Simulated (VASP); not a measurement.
# Ca3SbP (Pm-3m) in VASP: notebook

Ca3SbP is run at these levels: LDA, PBEsol, r2SCAN; tasks: single point.

All numbers are computed with VASP 6.6.1; they aren't measurements. Logs are shortened: lines on timing, memory, paths and dates and some standing lists are left out, and cuts for length are marked.

### Step 1. The cell of the first run

The structure is cubic, space group Pm-3m (No. 221). Conventional cell: a = 5.256 Å, b = 5.256 Å, c = 5.256 Å, α = 90.00°, β = 90.00°, γ = 90.00°. Within 3.5 Å of Ca (site symmetry 4/mmm) lie 2 P at 2.63 Å. Sb (site symmetry m-3m) has 12 Ca at 3.72 Å and 8 P at 4.55 Å within 4.9 Å. P (site symmetry m-3m) has 6 Ca at 2.63 Å within 3.5 Å.

### Step 2. Single point, LDA

The input, INCAR:

```
ALGO = Normal
EDIFF = 1E-7
ENCUT = 520
ISIF = 2
ISMEAR = 0
LASPH = T
LCHARG = F
LREAL = F
LWAVE = F
NBANDS = 28
NELM = 80
PREC = Accurate
SIGMA = 0.01
```

The input, KPOINTS:

```
k-points
0
Gamma
  3 3 3
```

The input, POSCAR:

```
Ca3SbP
1.0
    5.2562375231      0.0000000000      0.0000000000
    0.0000000000      5.2562375231      0.0000000000
    0.0000000000      0.0000000000      5.2562375231
Ca Sb P
3 1 1
Direct
    0.0000000000      0.5000000000      0.5000000000
    0.5000000000      0.0000000000      0.5000000000
    0.5000000000      0.5000000000      0.0000000000
    0.0000000000      0.0000000000      0.0000000000
    0.5000000000      0.5000000000      0.5000000000
```

Potentials or basis: VASP PAW LDA potentials, release 64 (Ca_sv, Sb, P).

Started as:

```
cat potpaw_LDA.64/Ca_sv/POTCAR potpaw_LDA.64/Sb/POTCAR potpaw_LDA.64/P/POTCAR > POTCAR
mpirun -np 1 vasp_std > vasp.out
```

OUTCAR:

```text
EDIFF = 1E-7
   ENCUT = 520
   ISIF = 2
   ISMEAR = 0
   LASPH = T
   LREAL = F
   NELM = 80
   PREC = Accurate

 ion  position               nearest neighbor table
   1  0.000  0.500  0.500-   5 2.63   5 2.63
   2  0.500  0.000  0.500-   5 2.63   5 2.63
   3  0.500  0.500  0.000-   5 2.63   5 2.63
   4  0.000  0.000  0.000-
   5  0.500  0.500  0.500-   1 2.63   2 2.63   3 2.63   3 2.63   2 2.63   1 2.63

  LATTYP: Found a simple cubic cell.
 ALAT       =     5.2562375231

  Lattice vectors:

 A1 = (   5.2562375231,   0.0000000000,   0.0000000000)
 A2 = (   0.0000000000,   5.2562375231,   0.0000000000)
 A3 = (   0.0000000000,   0.0000000000,   5.2562375231)

Analysis of symmetry for initial positions (statically):
=====================================================================
 Subroutine PRICEL returns:
 Original cell was already a primitive cell.

 Routine SETGRP: Setting up the symmetry group for a
 simple cubic supercell.

 Subroutine GETGRP returns: Found 48 space group operations
 (whereof 48 operations were pure point group operations)
 out of a pool of 48 trial point group operations.

The static configuration has the point symmetry O_h .

Analysis of symmetry for dynamics (positions and initial velocities):
=====================================================================
 Subroutine PRICEL returns:
 Original cell was already a primitive cell.

 Routine SETGRP: Setting up the symmetry group for a
 simple cubic supercell.

 Subroutine GETGRP returns: Found 48 space group operations
 (whereof 48 operations were pure point group operations)
 out of a pool of 48 trial point group operations.

The dynamic configuration has the point symmetry O_h .

 Subroutine INISYM returns: Found 48 space group operations
 (whereof 48 operations are pure point group operations),
 and found     1 'primitive' translations

----------------------------------------------------------------------------------------

                                     Primitive cell

  volume of cell :     145.2195

  direct lattice vectors                    reciprocal lattice vectors
[... 67 lines left out ...]
   LNONCOLLINEAR =      F non collinear calculations
   LSORBIT =      F    spin-orbit coupling
   LASPH  =      T    aspherical Exc in radial PAW
   ENCUT  =  520.0 eV  38.22 Ry    6.18 a.u.   9.77  9.77  9.77*2*pi/ulx,y,z
   NELM   =     80;   NELMIN=  2; NELMDL= -5     # of ELM steps
   EDIFF  = 0.1E-06   stopping-criterion for ELM
   LREAL  =      F    real-space projection
   EDIFFG = 0.1E-05   stopping-criterion for IOM
   NSW    =      0    number of steps for IOM
   IBRION =     -1    ionic relax: 0-MD 1-quasi-New 2-CG
   NFREE  =      0    steps in history (QN), initial steepest desc. (CG)
   ISIF   =      2    stress and relaxation
   ISYM   =      2    0-nonsym 1-usesym 2-fastsym
   POTIM  = 0.5000    time-step for ionic-motion
   TEBEG  =    0.0;   TEEND  =   0.0 temperature during run
   PSTRESS=    0.0 pullay stress
   NELECT =      40.0000    total number of electrons
   NUPDOWN=      -1.0000    fix difference up-down
   EMIN   =  10.00;   EMAX   =-10.00  energy-range for DOS
   EFERMI =   0.00;   METHOD = LEGACY
   ISMEAR =     0;   SIGMA  =   0.01  broadening in eV -4-tet -1-fermi 0-gaus
   EFERMI_NEDOS =   21; number of points for ismear=-14 and -15
   IALGO  =     38    algorithm
   IMIX   =      4    mixing-type and parameters
     AMIX     =   0.40;   BMIX     =  1.00
     AMIX_MAG =   1.60;   BMIX_MAG =  1.00
  volume/ion in A,a.u.               =      29.04       196.00
  Fermi-wavevector in a.u.,A,eV,Ry     =   1.065172  2.012884 15.437060  1.134592
  Thomas-Fermi vector in A             =   2.200715
   LORBIT       =      0    0 simple, 1 ext, 2 COOP (PROOUT), +10 PAW based schemes
   GGA     = CA    functional components
   LHFCALC =     F    Hartree Fock is set to
   AEXX    =    0.0000 exact exchange contribution
   IVDW    =     0    specifies the selected vdW correction
   LEPSILON=     F    determine dielectric tensor
   LRPA    =     F    only Hartree local field effects (RPA)
 non-spin polarized calculation
 Gauss-broadening in eV      SIGMA  =   0.01
  energy-cutoff  :      520.00
  volume of cell :      145.22
 maximum number of plane-waves:      3924
 NGX is ok and might be reduce to    40
   NGX = 19   NGY = 19   NGZ = 19

 number of electron      39.9999997 magnetization

 Free energy of the ion-electron system (eV)
  ---------------------------------------------------
  ext. energy  EPLUGINS =         0.00000000
  ---------------------------------------------------
  free energy    TOTEN  =       -22.53332032 eV

  energy without entropy =      -22.53332032  energy(sigma->0) =      -22.53332032

 E-fermi :   3.7996     XC(G=0):  -9.1050

 val. band max:        3.7485987802   @ k =   0.0000   0.0000   0.0000
 cond. band min:       4.2131230161   @ k =   0.0000   0.0000   0.0000
 fundamental gap:      0.4645242359
 Fermi energy:         3.7996153099

 k-point     1 :       0.0000    0.0000    0.0000
  band No.  band energies     occupation
      1     -36.8226      2.00000
      2     -36.7891      2.00000
      3     -36.7891      2.00000
      4     -18.2603      2.00000
      5     -18.2603      2.00000
      6     -18.2603      2.00000
[... 113 lines left out ...]
     27       6.9162      0.00000
     28       7.3400      0.00000

------------------------ aborting loop because EDIFF is reached ----------------------------------------

  FORCE on cell =-STRESS in cart. coord.  units (eV):
  Direction    XX          YY          ZZ          XY          YZ          ZX
  --------------------------------------------------------------------------------------
  -------------------------------------------------------------------------------------
  Total        0.1669687      0.1669687      0.1669687      0.0000000      0.0000000     -0.0000000
  in kB        1.8421323      1.8421323      1.8421323      0.0000000      0.0000000     -0.0000000
  external PRESSURE =       1.8421323 kB  Pullay stress =       0.0000000 kB

 VOLUME and BASIS-vectors are now :
 -----------------------------------------------------------------------------
  energy-cutoff  :      520.00
  volume of cell :      145.22
      direct lattice vectors                 reciprocal lattice vectors
     5.256237523  0.000000000  0.000000000     0.190250154  0.000000000  0.000000000
     0.000000000  5.256237523  0.000000000     0.000000000  0.190250154  0.000000000
     0.000000000  0.000000000  5.256237523     0.000000000  0.000000000  0.190250154

 POSITION                                       TOTAL-FORCE (eV/Angst)
 -----------------------------------------------------------------------------------
      0.00000      2.62812      2.62812         0.000000      0.000000      0.000000
      2.62812      0.00000      2.62812         0.000000      0.000000      0.000000
      2.62812      2.62812      0.00000         0.000000      0.000000      0.000000
      0.00000      0.00000      0.00000         0.000000      0.000000      0.000000
      2.62812      2.62812      2.62812         0.000000      0.000000      0.000000
 -----------------------------------------------------------------------------------
    total drift:                               -0.000000     -0.000000     -0.000000

  FREE ENERGIE OF THE ION-ELECTRON SYSTEM (eV)
  ---------------------------------------------------
  free  energy   TOTEN  =       -22.5333203226 eV

  energy  without entropy=      -22.5333203226  energy(sigma->0) =      -22.53332032
```

OSZICAR:

```text
N       E                     dE             d eps       ncg     rms          rms(c)
DAV:   1     0.360552224463E+03    0.36055E+03   -0.18709E+04   224   0.129E+03
DAV:   2     0.786939382966E+00   -0.35977E+03   -0.35431E+03   248   0.373E+02
DAV:   3    -0.222635183626E+02   -0.23050E+02   -0.22911E+02   360   0.767E+01
DAV:   4    -0.241962247616E+02   -0.19327E+01   -0.19281E+01   400   0.193E+01
DAV:   5    -0.242694850778E+02   -0.73260E-01   -0.73241E-01   340   0.317E+00    0.800E+00
DAV:   6    -0.227539328330E+02    0.15156E+01   -0.34958E+00   264   0.578E+00    0.497E+00
DAV:   7    -0.225488001106E+02    0.20513E+00   -0.14427E+00   296   0.428E+00    0.212E+00
DAV:   8    -0.225434006683E+02    0.53994E-02   -0.40941E-01   272   0.230E+00    0.623E-01
DAV:   9    -0.225340587278E+02    0.93419E-02   -0.44973E-02   268   0.740E-01    0.333E-01
DAV:  10    -0.225333230319E+02    0.73570E-03   -0.15256E-02   332   0.358E-01    0.167E-01
DAV:  11    -0.225333723317E+02   -0.49300E-04   -0.10209E-03   328   0.146E-01    0.995E-02
DAV:  12    -0.225333273877E+02    0.44944E-04   -0.13848E-04   296   0.599E-02    0.443E-02
DAV:  13    -0.225333256764E+02    0.17113E-05   -0.25269E-05   284   0.270E-02    0.211E-02
DAV:  14    -0.225333207952E+02    0.48812E-05   -0.14377E-05   320   0.148E-02    0.104E-02
DAV:  15    -0.225333203258E+02    0.46935E-06   -0.43149E-06   240   0.610E-03    0.213E-03
DAV:  16    -0.225333203226E+02    0.32355E-08   -0.40173E-07   280   0.258E-03
   1 F= -.22533320E+02 E0= -.22533320E+02  d E =-.311788E-14
```

stdout:

```text
POSCAR found type information on POSCAR CaSbP
 POSCAR found :  3 types and       5 ions
 scaLAPACK will be used
 LDA part: xc-table for (Slater(with rela. corr.)+CA(PZ))
 , standard interpolation
 POSCAR, INCAR and KPOINTS ok, starting setup
 FFT: planning ... GRIDC
 FFT: planning ... GRID_SOFT
 FFT: planning ... GRID
 WAVECAR not read
 entering main loop
```

It took 15 s on 1 thread of Intel Xeon Platinum 8375C at 2.90GHz (Ice Lake), shared host; peak memory 0.2 GiB.

What came out:

| Quantity | Value |
| --- | --- |
| Free energy | -22.5333 eV |
| Pressure | 0.2 GPa |
| Band gap on the k mesh | 0.46 eV |

Caveat: spin-orbit coupling is left out, which moves the levels of the heavy elements.

### Step 3. Single point, PBEsol

This run uses another cell than the first one, of 30.14 Å³/atom.

The input, INCAR:

```
  ALGO = Normal
  EDIFF = 1E-6
  ENCUT = 520
  GGA = PS
  ISIF = 2
  ISMEAR = 0
  LASPH = True
  LCHARG = True
  LELF = True
  LREAL = False
  LVHAR = True
  LWAVE = False
  NBANDS = 28
  NELM = 80
  PREC = Accurate
  SIGMA = 0.01
```

KPOINTS is that of step 2.

POSCAR, as its differences from that of step 2:

```diff
@@ -2,5 +2,5 @@
 1.0
-    5.2562375231      0.0000000000      0.0000000000
-    0.0000000000      5.2562375231      0.0000000000
-    0.0000000000      0.0000000000      5.2562375231
+    5.3216975893      0.0000000000      0.0000000000
+    0.0000000000      5.3216975893      0.0000000000
+    0.0000000000      0.0000000000      5.3216975893
 Ca Sb P
```

Potentials or basis: VASP PAW PBE potentials, release 64 (Ca_sv, Sb, P).

Started as:

```
cat potpaw_PBE.64/Ca_sv/POTCAR potpaw_PBE.64/Sb/POTCAR potpaw_PBE.64/P/POTCAR > POTCAR
mpirun -np 1 vasp_std > vasp.out
```

OUTCAR:

```text
EDIFF = 1E-6
   ENCUT = 520
   GGA = PS
   ISIF = 2
   ISMEAR = 0
   LASPH = True
   LREAL = False
   NELM = 80
   PREC = Accurate

 ion  position               nearest neighbor table
   1  0.000  0.500  0.500-   5 2.66   5 2.66
   2  0.500  0.000  0.500-   5 2.66   5 2.66
   3  0.500  0.500  0.000-   5 2.66   5 2.66
   4  0.000  0.000  0.000-
   5  0.500  0.500  0.500-   1 2.66   2 2.66   3 2.66   3 2.66   2 2.66   1 2.66

  LATTYP: Found a simple cubic cell.
[... 302 lines left out ...]
  Direction    XX          YY          ZZ          XY          YZ          ZX
  --------------------------------------------------------------------------------------
  -------------------------------------------------------------------------------------
  Total        0.1298736      0.1298736      0.1298736     -0.0000000      0.0000000     -0.0000000
  in kB        1.3806409      1.3806409      1.3806409     -0.0000000      0.0000000     -0.0000000
  external PRESSURE =       1.3806409 kB  Pullay stress =       0.0000000 kB

 VOLUME and BASIS-vectors are now :
 -----------------------------------------------------------------------------
  energy-cutoff  :      520.00
  volume of cell :      150.71
      direct lattice vectors                 reciprocal lattice vectors
     5.321697589  0.000000000  0.000000000     0.187909964  0.000000000  0.000000000
     0.000000000  5.321697589  0.000000000     0.000000000  0.187909964  0.000000000
     0.000000000  0.000000000  5.321697589     0.000000000  0.000000000  0.187909964

 POSITION                                       TOTAL-FORCE (eV/Angst)
 -----------------------------------------------------------------------------------
      0.00000      2.66085      2.66085         0.000000      0.000000      0.000000
      2.66085      0.00000      2.66085         0.000000      0.000000      0.000000
      2.66085      2.66085      0.00000         0.000000      0.000000      0.000000
      0.00000      0.00000      0.00000         0.000000      0.000000      0.000000
      2.66085      2.66085      2.66085         0.000000      0.000000      0.000000
 -----------------------------------------------------------------------------------
    total drift:                               -0.000000     -0.000000     -0.000000

  FREE ENERGIE OF THE ION-ELECTRON SYSTEM (eV)
  ---------------------------------------------------
  free  energy   TOTEN  =       -21.6098711728 eV

  energy  without entropy=      -21.6098711728  energy(sigma->0) =      -21.60987117
```

OSZICAR:

```text
N       E                     dE             d eps       ncg     rms          rms(c)
DAV:   1     0.355039214865E+03    0.35504E+03   -0.18731E+04   224   0.129E+03
DAV:   2     0.135371644443E+00   -0.35490E+03   -0.34768E+03   244   0.374E+02
DAV:   3    -0.211350387687E+02   -0.21270E+02   -0.21137E+02   360   0.725E+01
DAV:   4    -0.230335022238E+02   -0.18985E+01   -0.18926E+01   360   0.186E+01
DAV:   5    -0.231277317225E+02   -0.94229E-01   -0.94202E-01   360   0.355E+00    0.768E+00
DAV:   6    -0.217831781162E+02    0.13446E+01   -0.30654E+00   248   0.546E+00    0.467E+00
DAV:   7    -0.216140469676E+02    0.16913E+00   -0.13936E+00   284   0.421E+00    0.192E+00
DAV:   8    -0.216174594320E+02   -0.34125E-02   -0.38283E-01   272   0.227E+00    0.541E-01
DAV:   9    -0.216091958318E+02    0.82636E-02   -0.47006E-02   264   0.750E-01    0.273E-01
DAV:  10    -0.216097511990E+02   -0.55537E-03   -0.13094E-02   368   0.305E-01    0.164E-01
DAV:  11    -0.216099206861E+02   -0.16949E-03   -0.57176E-04   300   0.129E-01    0.858E-02
DAV:  12    -0.216098754161E+02    0.45270E-04   -0.25285E-04   272   0.750E-02    0.331E-02
DAV:  13    -0.216098772606E+02   -0.18445E-05   -0.18379E-05   336   0.223E-02    0.162E-02
DAV:  14    -0.216098710234E+02    0.62372E-05   -0.22868E-05   224   0.174E-02    0.540E-03
DAV:  15    -0.216098711728E+02   -0.14937E-06   -0.35304E-06   248   0.671E-03
   1 F= -.21609871E+02 E0= -.21609871E+02  d E =-.585606E-16
```

stdout:

```text
POSCAR found type information on POSCAR CaSbP
 POSCAR found :  3 types and       5 ions
 scaLAPACK will be used
 -----------------------------------------------------------------------------
|                                                                             |
|                                                                             |
|     You enforced a specific xc type in the INCAR file but a different       |
|     I HOPE YOU KNOW WHAT YOU ARE DOING!                                     |
|                                                                             |
 -----------------------------------------------------------------------------

 LDA part: xc-table for (Slater+PW92), standard interpolation
 POSCAR, INCAR and KPOINTS ok, starting setup
 FFT: planning ... GRIDC
 FFT: planning ... GRID_SOFT
 FFT: planning ... GRID
 WAVECAR not read
 entering main loop
```

It took 20 s on 1 thread of Intel Xeon Platinum 8375C at 2.90GHz (Ice Lake), shared host; peak memory 0.24 GiB.

Results:

```yaml
Free_energy: -21.6099 eV
Pressure: 0.1 GPa
Band_gap_on_the_k_mesh: 0.56 eV
```

Caveat: the PAW data sets were made with another functional, which shifts forces and pressure a little; spin-orbit coupling is left out, which moves the levels of the heavy elements.

### Step 4. Single point, r2SCAN

This run uses another cell than the first one, of 31.07 Å³/atom.

POSCAR, as its differences from that of step 3:

```diff
@@ -2,5 +2,5 @@
 1.0
-    5.3216975893      0.0000000000      0.0000000000
-    0.0000000000      5.3216975893      0.0000000000
-    0.0000000000      0.0000000000      5.3216975893
+    5.3757504456      0.0000000000      0.0000000000
+    0.0000000000      5.3757504456      0.0000000000
+    0.0000000000      0.0000000000      5.3757504456
 Ca Sb P
```

The input, INCAR.step1:

```
ALGO = Normal
EDIFF = 1E-4
ENCUT = 520
GGA = PE
ISMEAR = 0
LASPH = True
LCHARG = False
LREAL = False
LWAVE = True
NBANDS = 28
NELM = 60
PREC = Accurate
SIGMA = 0.01
```

The input, INCAR.step2:

```
ALGO = Normal
EDIFF = 1E-6
ENCUT = 520
ISIF = 2
ISMEAR = 0
ISTART = 1
LASPH = True
LCHARG = True
LELF = True
LMIXTAU = True
LREAL = False
LVHAR = True
LWAVE = False
METAGGA = R2SCAN
NBANDS = 28
NELM = 60
PREC = Accurate
SIGMA = 0.01
```

KPOINTS is that of step 3.

Started as:

```
cat potpaw_PBE.64/Ca_sv/POTCAR potpaw_PBE.64/Sb/POTCAR potpaw_PBE.64/P/POTCAR > POTCAR
cp INCAR.step1 INCAR
mpirun -np 1 vasp_std > vasp.out
cp INCAR.step2 INCAR
mpirun -np 1 vasp_std > vasp.out
```

It took 61 s on 1 thread of Intel Xeon Platinum 8375C at 2.90GHz (Ice Lake), shared host; peak memory 0.26 GiB.

It converged, with:

```
Free energy            : -61.5061 eV
Pressure               : 0.2 GPa
Band gap on the k mesh : 1.03 eV
```

Levels at points of the mesh, in eV from the valence-band top:
```csv
k point,band 16,band 17,band 18,band 19,band 20,band 21,band 22,band 23,band 24,band 25
"(0.00, 0.00, 0.00)",-1.89,-1.89,0.00,0.00,0.00,1.03,1.03,1.24,1.34,1.34
```

Caveat: the PAW data sets were made with another functional, which shifts forces and pressure a little; spin-orbit coupling is left out, which moves the levels of the heavy elements.

### Step 5. The runs side by side

| level | potentials or basis | cell | gap on the mesh (eV) | pressure (GPa) |
| --- | --- | --- | --- | --- |
| LDA | VASP PAW LDA potentials, release 64 (Ca_sv, Sb, P) | a = 5.256 Å, 5 atoms | 0.46 | 0.2 |
| PBEsol | VASP PAW PBE potentials, release 64 (Ca_sv, Sb, P) | a = 5.322 Å, 5 atoms | 0.56 | 0.1 |
| r2SCAN | VASP PAW PBE potentials, release 64 (Ca_sv, Sb, P) | a = 5.376 Å, 5 atoms | 1.03 | 0.2 |

Alike in all rows: task single point; no spin polarisation; k mesh 3 × 3 × 3; cutoff (eV) 520; smearing gaussian 0.01 eV.

Caveats: spin-orbit coupling is left out, which moves the levels of the heavy elements; the PAW data sets were made with another functional, which shifts forces and pressure a little (at least some runs).

Total energies depend on the potentials used, so only differences within one code and one set of settings carry meaning.
